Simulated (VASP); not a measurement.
# Settings for AlNi₃: Hubbard U by linear response

AlNi₃, Pm-3m (no. 221), 32 atoms in the cell. PBEsol, linear-response Hubbard U; PAW potentials Ni, Al (PBE set). VASP 6.6.1.

Wanted: U within 0.4 eV.

Shifted element: Ni; Shifted shell (l): 2; Shifts (eV): -0.2, 0.2.

POSCAR:
```
AlNi3
1.0
    7.0461094534      0.0000000000      0.0000000000
    0.0000000000      7.0461094534      0.0000000000
    0.0000000000      0.0000000000      7.0461094534
Ni Ni Al
1 23 8
Direct
    0.2500000000      0.2500000000      0.0000000000
    0.2500000000      0.2500000000      0.5000000000
    0.2500000000      0.7500000000      0.0000000000
    0.2500000000      0.7500000000      0.5000000000
    0.7500000000      0.2500000000      0.0000000000
    0.7500000000      0.2500000000      0.5000000000
    0.7500000000      0.7500000000      0.0000000000
    0.7500000000      0.7500000000      0.5000000000
    0.2500000000      0.0000000000      0.2500000000
    0.2500000000      0.0000000000      0.7500000000
    0.2500000000      0.5000000000      0.2500000000
    0.2500000000      0.5000000000      0.7500000000
    0.7500000000      0.0000000000      0.2500000000
    0.7500000000      0.0000000000      0.7500000000
    0.7500000000      0.5000000000      0.2500000000
[... 4 lines left out ...]
    0.0000000000      0.7500000000      0.7500000000
    0.5000000000      0.2500000000      0.2500000000
    0.5000000000      0.2500000000      0.7500000000
    0.5000000000      0.7500000000      0.2500000000
    0.5000000000      0.7500000000      0.7500000000
    0.0000000000      0.0000000000      0.0000000000
    0.0000000000      0.0000000000      0.5000000000
    0.0000000000      0.5000000000      0.0000000000
    0.0000000000      0.5000000000      0.5000000000
    0.5000000000      0.0000000000      0.0000000000
    0.5000000000      0.0000000000      0.5000000000
    0.5000000000      0.5000000000      0.0000000000
    0.5000000000      0.5000000000      0.5000000000
```

The series start from Electronic algorithm: Normal; Projectors in real space: false; SCF threshold (eV): 1e-6; Cutoff (eV): 430; k-point spacing (1/Å): 0.3; Supercell: 2x2x2. Each series keeps the choices made before it, and each single choice may use up half of a tolerance. Times cover all steps of a run.

## Electronic algorithm

| Electronic algorithm | U (eV) |
|---|---|
| Normal | 5.31 |
| Fast | 5.20 |

Chosen: Normal.

## Projectors in real space

| Projectors in real space | U (eV) |
|---|---|
| false | 5.31 |
| Auto | 5.31 |

Chosen: false.

## SCF threshold (eV)

| SCF threshold (eV) | U (eV) |
|---|---|
| 0.0001 | 4.47 |
| 1e-5 | 5.31 |
| 1e-6 | 5.31 |
| 1e-7 (reference) | 5.31 |

Chosen: 1e-5, the loosest value from which every tighter one stays within half of the tolerance.

## Cutoff (eV)

| Cutoff (eV) | U (eV) |
|---|---|
| 300 | 5.76 |
| 360 | 5.41 |
| 430 | 5.31 |
| 520 | 5.20 |
| 600 (reference) | 5.20 |

Chosen: 430.

## k-point spacing (1/Å)

| k-point spacing (1/Å) | U (eV) |
|---|---|
| 0.4 | 5.31 |
| 0.3 | 5.31 |
| 0.24 | 5.33 |
| 0.19 (reference) | 5.42 |

Chosen: 0.4.

## Supercell

| Supercell | U (eV) |
|---|---|
| 1x1x1 | 4.82 |
| 2x2x2 (reference) | 5.31 |

Chosen: 2x2x2; the next looser run is off by more than half of the tolerance, so convergence isn't shown beyond this value.

## All choices together

| Input | U (eV) |
|---|---|
| the smallest cell (naive) | 4.88 |
| chosen settings | 5.31 |
| reference settings throughout | 5.31 |

The chosen settings stay within the tolerance of the reference run, but the reference itself isn't shown to be converged in: Supercell.

## The input

INCAR.step1:
```
SYSTEM = AlNi3
PREC     = Accurate       ! precision mode
ENCUT    = 430            ! plane-wave cutoff, eV
EDIFF    = 1E-5           ! SCF threshold, eV
NELM     = 200            ! most SCF steps
ALGO     = Normal         ! electronic algorithm
ISMEAR   = 1              ! smearing method
SIGMA    = 0.1            ! smearing width, eV
LREAL    = .False.        ! projectors in reciprocal space
LASPH    = .True.         ! aspherical terms in the spheres
LMAXMIX  = 4              ! l up to which the mixer works
LORBIT   = 11             ! projections on sites
LWAVE    = .True.         ! write WAVECAR
LCHARG   = .True.         ! write CHGCAR
GGA      = PS             ! functional
ISPIN    = 2              ! spin polarisation
MAGMOM   = 1.5 1.5 1.5 1.5 1.5 1.5 1.5 1.5 1.5 1.5 1.5 1.5 1.5 1.5 1.5 1.5 1.5 1.5 1.5 1.5 1.5 1.5 1.5 1.5 0 0 0 0 0 0 0 0 ! initial moments
AMIX     = 0.2          
BMIX     = 1E-4         
AMIX_MAG = 0.8          
BMIX_MAG = 1E-4          
```

INCAR.step2, as INCAR.step1 but for:
```
- LWAVE = .True.
- LCHARG = .True.
+ LWAVE = .False.
+ LCHARG = .False.
+ LDAU = .True.
+ LDAUTYPE = 3
+ LDAUL = 2 -1 -1
+ LDAUU = -0.2 0 0
+ LDAUJ = -0.2 0 0
+ LDAUPRINT = 1
+ ISTART = 1
+ ICHARG = 11
```

INCAR.step3, as INCAR.step2 but for:
```
- ICHARG = 11
+ ICHARG = 1
```

INCAR.step4, as INCAR.step3 but for:
```
- LDAUU = -0.2 0 0
- LDAUJ = -0.2 0 0
- ICHARG = 1
+ LDAUU = 0.2 0 0
+ LDAUJ = 0.2 0 0
+ ICHARG = 11
```

INCAR.step5, as INCAR.step4 but for:
```
- ICHARG = 11
+ ICHARG = 1
```

KPOINTS:
```
Automatic mesh
0
Gamma
  3 3 3
  0 0 0
```

Commands (each step's output is kept before the next begins):
```
cat potpaw_PBE.64/Ni/POTCAR potpaw_PBE.64/Ni/POTCAR potpaw_PBE.64/Al/POTCAR > POTCAR
cp INCAR.step1 INCAR
mpirun -np 4 vasp_std > vasp.out
cp CHGCAR CHGCAR.0
cp WAVECAR WAVECAR.0
cp INCAR.step2 INCAR
mpirun -np 4 vasp_std > vasp.out
cp CHGCAR.0 CHGCAR
cp WAVECAR.0 WAVECAR
cp INCAR.step3 INCAR
mpirun -np 4 vasp_std > vasp.out
cp CHGCAR.0 CHGCAR
cp WAVECAR.0 WAVECAR
cp INCAR.step4 INCAR
mpirun -np 4 vasp_std > vasp.out
cp CHGCAR.0 CHGCAR
cp WAVECAR.0 WAVECAR
cp INCAR.step5 INCAR
mpirun -np 4 vasp_std > vasp.out
```

Limits: The slopes are limited by the printed digits (0.001 electrons) and by how far each density was converged; images of the shifted atom lie 7.0 Å apart; one step of the last printed digit moves U by about 0.1 eV.

The chosen input took VASP 6.6.1 460 s on 4 cores (AMD EPYC 9R45 (Zen 5)), a shared host.
